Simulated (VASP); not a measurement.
# TiOs (Pm-3m) in VASP: a series of runs

The runs below take TiOs through single point, with PBEsol.

Everything below comes from runs of VASP 6.6.1. Logs are shortened: lines on timing, memory, paths and dates and some standing lists are left out, and cuts for length are marked.

**1. The cell of the first run**

It takes space group Pm-3m (No. 221, cubic). The conventional cell has a = 3.090 Å, b = 3.090 Å, c = 3.090 Å, α = 90.00°, β = 90.00°, γ = 90.00°. Ti (site symmetry m-3m) has 8 Os at 2.68 Å and 6 Ti at 3.09 Å within 3.5 Å. Os (site symmetry m-3m) has 8 Ti at 2.68 Å and 6 Os at 3.09 Å within 3.5 Å.

**2. Single point, PBEsol (volume scaled by 1.01)**

INCAR reads:

```
ALGO = Normal ; EDIFF = 1E-7
ENCUT = 520 ; GGA = PS
ISIF = 2 ; ISMEAR = -1
LASPH = T ; LCHARG = F
LREAL = F ; LWAVE = F
NBANDS = 17 ; NELM = 100
PREC = Accurate ; SIGMA = 0.03
```

KPOINTS reads:

```
k-points
0
Gamma
  13 13 13
```

POSCAR reads:

```
TiOs
1.0
    3.0902326333      0.0000000000      0.0000000000
    0.0000000000      3.0902326333      0.0000000000
    0.0000000000      0.0000000000      3.0902326333
Ti Os
1 1
Direct
    0.5000000000      0.5000000000      0.5000000000
    0.0000000000      0.0000000000      0.0000000000
```

Potentials or basis: VASP PAW PBE potentials, release 64 (Ti_sv, Os).

Started as:

```console
$ cat potpaw_PBE.64/Ti_sv/POTCAR potpaw_PBE.64/Os/POTCAR > POTCAR
$ mpirun -np 1 vasp_std > vasp.out
```

OUTCAR:

```text
EDIFF = 1E-7
   ENCUT = 520
   GGA = PS
   ISIF = 2
   ISMEAR = -1
   LASPH = T
   LREAL = F
   NELM = 100
   PREC = Accurate

 ion  position               nearest neighbor table
   1  0.500  0.500  0.500-   2 2.68   2 2.68   2 2.68   2 2.68   2 2.68   2 2.68   2 2.68   2 2.68

   2  0.000  0.000  0.000-   1 2.68   1 2.68   1 2.68   1 2.68   1 2.68   1 2.68   1 2.68   1 2.68

  LATTYP: Found a simple cubic cell.
 ALAT       =     3.0902326333

  Lattice vectors:

 A1 = (   3.0902326333,   0.0000000000,   0.0000000000)
 A2 = (   0.0000000000,   3.0902326333,   0.0000000000)
 A3 = (   0.0000000000,   0.0000000000,   3.0902326333)

Analysis of symmetry for initial positions (statically):
=====================================================================
 Subroutine PRICEL returns:
 Original cell was already a primitive cell.

 Routine SETGRP: Setting up the symmetry group for a
 simple cubic supercell.

 Subroutine GETGRP returns: Found 48 space group operations
 (whereof 48 operations were pure point group operations)
 out of a pool of 48 trial point group operations.

The static configuration has the point symmetry O_h .

Analysis of symmetry for dynamics (positions and initial velocities):
=====================================================================
 Subroutine PRICEL returns:
 Original cell was already a primitive cell.

 Routine SETGRP: Setting up the symmetry group for a
 simple cubic supercell.

 Subroutine GETGRP returns: Found 48 space group operations
 (whereof 48 operations were pure point group operations)
 out of a pool of 48 trial point group operations.

The dynamic configuration has the point symmetry O_h .

 Subroutine INISYM returns: Found 48 space group operations
 (whereof 48 operations are pure point group operations),
 and found     1 'primitive' translations

----------------------------------------------------------------------------------------

                                     Primitive cell

  volume of cell :      29.5103

  direct lattice vectors                    reciprocal lattice vectors
     3.090232633  0.000000000  0.000000000     0.323600233  0.000000000  0.000000000
     0.000000000  3.090232633  0.000000000     0.000000000  0.323600233  0.000000000
     0.000000000  0.000000000  3.090232633     0.000000000  0.000000000  0.323600233

  length of vectors
     3.090232633  3.090232633  3.090232633     0.323600233  0.323600233  0.323600233

  position of ions in fractional coordinates (direct lattice)
     0.500000000  0.500000000  0.500000000
     0.000000000  0.000000000  0.000000000

  ion indices of the primitive-cell ions
   primitive index   ion index
                 1           1
                 2           2

----------------------------------------------------------------------------------------

 KPOINTS: k-points

Automatic generation of k-mesh.
 Grid dimensions read from file:
 generate k-points for:   13   13   13

 Generating k-lattice:

  Cartesian coordinates                     Fractional coordinates (reciprocal lattice)
     0.024892326  0.000000000  0.000000000     0.076923077  0.000000000  0.000000000
     0.000000000  0.024892326  0.000000000     0.000000000  0.076923077  0.000000000
     0.000000000  0.000000000  0.024892326     0.000000000  0.000000000  0.076923077

  Length of vectors
     0.024892326  0.024892326  0.024892326

  Shift w.r.t. Gamma in fractional coordinates (k-lattice)
     0.000000000  0.000000000  0.000000000

 Subroutine IBZKPT returns following result:
 ===========================================

 Found     84 irreducible k-points:

 Following reciprocal coordinates:
            Coordinates               Weight
  0.000000  0.000000  0.000000      1.000000
  0.076923  0.000000  0.000000      6.000000
  0.153846  0.000000  0.000000      6.000000
  0.230769  0.000000  0.000000      6.000000
  0.307692  0.000000  0.000000      6.000000
  0.384615  0.000000  0.000000      6.000000
[... 16 lines left out ...]
  0.307692  0.307692  0.000000     12.000000
  0.384615  0.307692  0.000000     24.000000
 [... further k-points ...]
   k-points           NKPTS =     84   k-points in BZ     NKDIM =     84   number of bands    NBANDS=     17
   number of dos      NEDOS =    301   number of ions     NIONS =      2
   total plane-waves  NPLWV =  13824
   dimension x,y,z NGX =    24 NGY =   24 NGZ =   24
   dimension x,y,z NGXF=    48 NGYF=   48 NGZF=   48
   ions per type =               1   1
   NGX,Y,Z   is equivalent  to a cutoff of  12.91, 12.91, 12.91 a.u.
   NGXF,Y,Z  is equivalent  to a cutoff of  25.82, 25.82, 25.82 a.u.
 SYSTEM =  unknown system
   PREC   = accura    normal or accurate (medium, high low for compatibility)
   ISTART =      0    job   : 0-new  1-cont  2-samecut
   ICHARG =      2    charge: 1-file 2-atom 10-const
   ISPIN  =      1    spin polarized calculation?
   LNONCOLLINEAR =      F non collinear calculations
   LSORBIT =      F    spin-orbit coupling
   LASPH  =      T    aspherical Exc in radial PAW
   ENCUT  =  520.0 eV  38.22 Ry    6.18 a.u.   5.75  5.75  5.75*2*pi/ulx,y,z
   NELM   =    100;   NELMIN=  2; NELMDL= -5     # of ELM steps
   EDIFF  = 0.1E-06   stopping-criterion for ELM
   LREAL  =      F    real-space projection
   EDIFFG = 0.1E-05   stopping-criterion for IOM
   NSW    =      0    number of steps for IOM
   IBRION =     -1    ionic relax: 0-MD 1-quasi-New 2-CG
   NFREE  =      0    steps in history (QN), initial steepest desc. (CG)
   ISIF   =      2    stress and relaxation
   ISYM   =      2    0-nonsym 1-usesym 2-fastsym
   POTIM  = 0.5000    time-step for ionic-motion
   TEBEG  =    0.0;   TEEND  =   0.0 temperature during run
   PSTRESS=    0.0 pullay stress
   NELECT =      20.0000    total number of electrons
   NUPDOWN=      -1.0000    fix difference up-down
   EMIN   =  10.00;   EMAX   =-10.00  energy-range for DOS
   EFERMI =   0.00;   METHOD = LEGACY
   ISMEAR =    -1;   SIGMA  =   0.03  broadening in eV -4-tet -1-fermi 0-gaus
   EFERMI_NEDOS =   21; number of points for ismear=-14 and -15
   IALGO  =     38    algorithm
   IMIX   =      4    mixing-type and parameters
     AMIX     =   0.40;   BMIX     =  1.00
     AMIX_MAG =   1.60;   BMIX_MAG =  1.00
  volume/ion in A,a.u.               =      14.76        99.57
  Fermi-wavevector in a.u.,A,eV,Ry     =   1.438005  2.717435 28.134912  2.067858
  Thomas-Fermi vector in A             =   2.557020
   LORBIT       =      0    0 simple, 1 ext, 2 COOP (PROOUT), +10 PAW based schemes
   GGA     = PS    functional components
   LHFCALC =     F    Hartree Fock is set to
   AEXX    =    0.0000 exact exchange contribution
   IVDW    =     0    specifies the selected vdW correction
   LEPSILON=     F    determine dielectric tensor
   LRPA    =     F    only Hartree local field effects (RPA)
 non-spin polarized calculation
  energy-cutoff  :      520.00
  volume of cell :       29.51
 maximum number of plane-waves:       812
 NGX is ok and might be reduce to    24
   NGX = 11   NGY = 11   NGZ = 11

 number of electron      20.0000004 magnetization

 Free energy of the ion-electron system (eV)
  ---------------------------------------------------
  ext. energy  EPLUGINS =         0.00000000
  ---------------------------------------------------
  free energy    TOTEN  =       -22.00614938 eV

  energy without entropy =      -22.00528771  energy(sigma->0) =      -22.00571854

 E-fermi :   9.1456     XC(G=0): -13.1713

 val. band max:        9.0142649668   @ k =   0.4615   0.3846   0.0769
 cond. band min:       9.1532105603   @ k =   0.4615   0.3846   0.0000
 fundamental gap:      0.1389455935
 Fermi energy:         9.1456298783

 k-point     1 :       0.0000    0.0000    0.0000
  band No.  band energies     occupation
      1     -47.6594      2.00000
      2     -23.9009      2.00000
      3     -23.9009      2.00000
      4     -23.9009      2.00000
      5       0.6342      2.00000
      6       3.9193      2.00000
[... 9 lines left out ...]
     16      18.0271      0.00000
     17      18.0271      0.00000

 k-point     2 :       0.0769    0.0000    0.0000
  band No.  band energies     occupation
      1     -47.6580      2.00000
      2     -23.9148      2.00000
      3     -23.9005      2.00000
      4     -23.9005      2.00000
      5       0.7624      2.00000
      6       3.9802      2.00000
[... 9 lines left out ...]
     16      17.5519      0.00000
     17      18.4535      0.00000

 k-point     3 :       0.1538    0.0000    0.0000
  band No.  band energies     occupation
      1     -47.6540      2.00000
      2     -23.9532      2.00000
      3     -23.8996      2.00000
      4     -23.8996      2.00000
      5       1.1345      2.00000
      6       4.1592      2.00000
[... 9 lines left out ...]
     16      16.4146      0.00000
     17      19.5242      0.00000

 k-point     4 :       0.2308    0.0000    0.0000
  band No.  band energies     occupation
      1     -47.6483      2.00000
      2     -24.0071      2.00000
      3     -23.8983      2.00000
      4     -23.8983      2.00000
      5       1.7105      2.00000
      6       4.4444      2.00000
[... 9 lines left out ...]
     16      15.0657      0.00000
     17      20.9373      0.00000
[... 343 lines left out ...]
      1     -47.6272      2.00000
      2     -24.1130      2.00000
      3     -23.9798      2.00000
      4     -23.8843      2.00000
      5       3.8253      2.00000
      6       4.7928      2.00000
[... 9 lines left out ...]
     16      12.8471      0.00000
     17      20.3594      0.00000

 k-point    23 :       0.3077    0.3077    0.0000
  band No.  band energies     occupation
      1     -47.6292      2.00000
      2     -24.0473      2.00000
      3     -24.0272      2.00000
      4     -23.8842      2.00000
      5       3.3756      2.00000
      6       4.7463      2.00000
[... 9 lines left out ...]
     16      14.7946      0.00000
     17      18.3981      0.00000

 k-point    24 :       0.3846    0.3077    0.0000
  band No.  band energies     occupation
      1     -47.6254      2.00000
      2     -24.0786      2.00000
      3     -24.0286      2.00000
      4     -23.8805      2.00000
      5       3.6151      2.00000
      6       4.5448      2.00000
[... 9 lines left out ...]
     16      13.7803      0.00000
     17      18.6253      0.00000

 [... further k-points ...]

------------------------ aborting loop because EDIFF is reached ----------------------------------------

  FORCE on cell =-STRESS in cart. coord.  units (eV):
  Direction    XX          YY          ZZ          XY          YZ          ZX
  --------------------------------------------------------------------------------------
  -------------------------------------------------------------------------------------
  Total       -1.3124577     -1.3124577     -1.3124577     -0.0000000     -0.0000000     -0.0000000
  in kB      -71.2561536    -71.2561536    -71.2561536     -0.0000000     -0.0000000     -0.0000000
  external PRESSURE =     -71.2561536 kB  Pullay stress =       0.0000000 kB

 VOLUME and BASIS-vectors are now :
 -----------------------------------------------------------------------------
  energy-cutoff  :      520.00
  volume of cell :       29.51
      direct lattice vectors                 reciprocal lattice vectors
     3.090232633  0.000000000  0.000000000     0.323600233  0.000000000  0.000000000
     0.000000000  3.090232633  0.000000000     0.000000000  0.323600233  0.000000000
     0.000000000  0.000000000  3.090232633     0.000000000  0.000000000  0.323600233

 POSITION                                       TOTAL-FORCE (eV/Angst)
 -----------------------------------------------------------------------------------
      1.54512      1.54512      1.54512         0.000000      0.000000      0.000000
      0.00000      0.00000      0.00000         0.000000      0.000000      0.000000
 -----------------------------------------------------------------------------------
    total drift:                                0.000000      0.000000     -0.000000

  FREE ENERGIE OF THE ION-ELECTRON SYSTEM (eV)
  ---------------------------------------------------
  free  energy   TOTEN  =       -22.0061493762 eV

  energy  without entropy=      -22.0052877117  energy(sigma->0) =      -22.00571854
```

Run time: 18 s. Hardware: 1 thread of Intel Xeon 6975P-C (Granite Rapids), shared host; peak memory 0.17 GiB.

Results:

| Item | Value |
| --- | --- |
| Free energy | -22.0061 eV |
| Pressure | -7.1 GPa |
| Band gap on the k mesh | zero (band 10 reaches 9.63 eV, above the bottom of band 11 at 8.71 eV) |

Levels at points of the mesh, in eV from the Fermi level:
```tsv
k point	band 7	band 8	band 9	band 10	band 11	band 12	band 13	band 14
(0.00, 0.00, 0.00)	-5.23	-1.33	-1.33	-1.33	1.81	1.81	3.62	3.62
```

Caveat: the PAW data sets were made with another functional, which shifts forces and pressure a little; spin-orbit coupling is left out, which moves the levels of the heavy elements.

**3. Single point, PBEsol (volume scaled by 1.02)**

INCAR reads:

```
PREC     = Accurate       # precision mode
ENCUT    = 520            # plane-wave cutoff, eV
EDIFF    = 1E-6           # SCF threshold, eV
ISMEAR   = -1             # smearing method
SIGMA    = 0.03           # smearing width, eV
LREAL    = False          # projectors in reciprocal space
LASPH    = True           # aspherical terms in the spheres
NELM     = 60             # most SCF steps
ALGO     = Normal         # electronic algorithm
ISIF     = 2              # what is computed and relaxed
LWAVE    = False          # write WAVECAR
LCHARG   = True           # write CHGCAR
GGA      = PS             # functional
LELF     = True           # ELF
LVHAR    = True         
NBANDS   = 17             # bands
```

KPOINTS reads:

```
regular mesh
0
Gamma
  13 13 13
```

POSCAR reads:

```
TiOs
1.0
    3.1003979454      0.0000000000      0.0000000000
    0.0000000000      3.1003979454      0.0000000000
    0.0000000000      0.0000000000      3.1003979454
Ti Os
1 1
Direct
    0.5000000000      0.5000000000      0.5000000000
    0.0000000000      0.0000000000      0.0000000000
```

Potentials or basis: VASP PAW PBE potentials, release 64 (Ti_sv, Os).

Started as:

```console
$ cat potpaw_PBE.64/Ti_sv/POTCAR potpaw_PBE.64/Os/POTCAR > POTCAR
$ mpirun -np 1 vasp_std > vasp.out
```

Wall time 16 s (1 thread of Intel Xeon 6975P-C (Granite Rapids), shared host); peak memory 0.17 GiB.

The run converged. Its results:

```yaml
Free_energy: -21.9912 eV
Pressure: -9.5 GPa
Band_gap_on_the_k_mesh: zero (band 10 reaches 9.49 eV, above the bottom of band 11 at 8.60 eV)
```

Levels at points of the mesh, in eV from the Fermi level:
```tsv
k point	band 6	band 7	band 8	band 9	band 10	band 11	band 12	band 13	band 14	band 15
(0.00, 0.00, 0.00)	-5.15	-5.15	-1.31	-1.31	-1.31	1.79	1.79	3.57	3.57	3.57
```

Caveat: the PAW data sets were made with another functional, which shifts forces and pressure a little; spin-orbit coupling is left out, which moves the levels of the heavy elements.

**4. Single point, PBEsol (volume scaled by 1.04)**

INCAR reads:

```
SYSTEM = TiOs
PREC = Accurate
ENCUT = 520
EDIFF = 1E-6
ISMEAR = -1
SIGMA = 0.03
LREAL = .False.
LASPH = .True.
NELM = 80
ALGO = Normal
ISIF = 2
LWAVE = .False.
LCHARG = .False.
GGA = PS
NBANDS = 17
```

KPOINTS reads:

```
Automatic mesh
0
Gamma
  13 13 13
  0 0 0
```

POSCAR reads:

```
TiOs
1.0
    3.1205309638      0.0000000000      0.0000000000
    0.0000000000      3.1205309638      0.0000000000
    0.0000000000      0.0000000000      3.1205309638
Ti Os
1 1
Direct
    0.5000000000      0.5000000000      0.5000000000
    0.0000000000      0.0000000000      0.0000000000
```

Started as:

```console
$ cat potpaw_PBE.64/Ti_sv/POTCAR potpaw_PBE.64/Os/POTCAR > POTCAR
$ mpirun -np 1 vasp_std > vasp.out
```

Wall time 16 s (1 thread of Intel Xeon 6975P-C (Granite Rapids), shared host); peak memory 0.17 GiB.

Results (log left out):

- Free energy: -21.9493 eV
- Pressure: -13.7 GPa
- Band gap on the k mesh: zero (band 10 reaches 9.21 eV, above the bottom of band 11 at 8.38 eV)

Levels at points of the mesh, in eV from the Fermi level:
```tsv
k point	band 7	band 8	band 9	band 10	band 11	band 12	band 13	band 14
(0.00, 0.00, 0.00)	-5.00	-1.26	-1.26	-1.26	1.77	1.77	3.49	3.49
```

Caveat: the PAW data sets were made with another functional, which shifts forces and pressure a little; spin-orbit coupling is left out, which moves the levels of the heavy elements.

**5. Summary**

```csv
cell,gap on the mesh (eV),pressure (GPa)
"a = 3.090 Å, 2 atoms",none,-7.1
"a = 3.100 Å, 2 atoms",none,-9.5
"a = 3.121 Å, 2 atoms",none,-13.7
```

Alike in all rows: task single point; level PBEsol; potentials or basis VASP PAW PBE potentials, release 64 (Ti_sv, Os); no spin polarisation; k mesh 13 × 13 × 13; cutoff (eV) 520; smearing fermi-dirac 0.03 eV.

Caveats: the PAW data sets were made with another functional, which shifts forces and pressure a little; spin-orbit coupling is left out, which moves the levels of the heavy elements.

Total energies depend on the potentials used, so only differences within one code and one set of settings carry meaning.
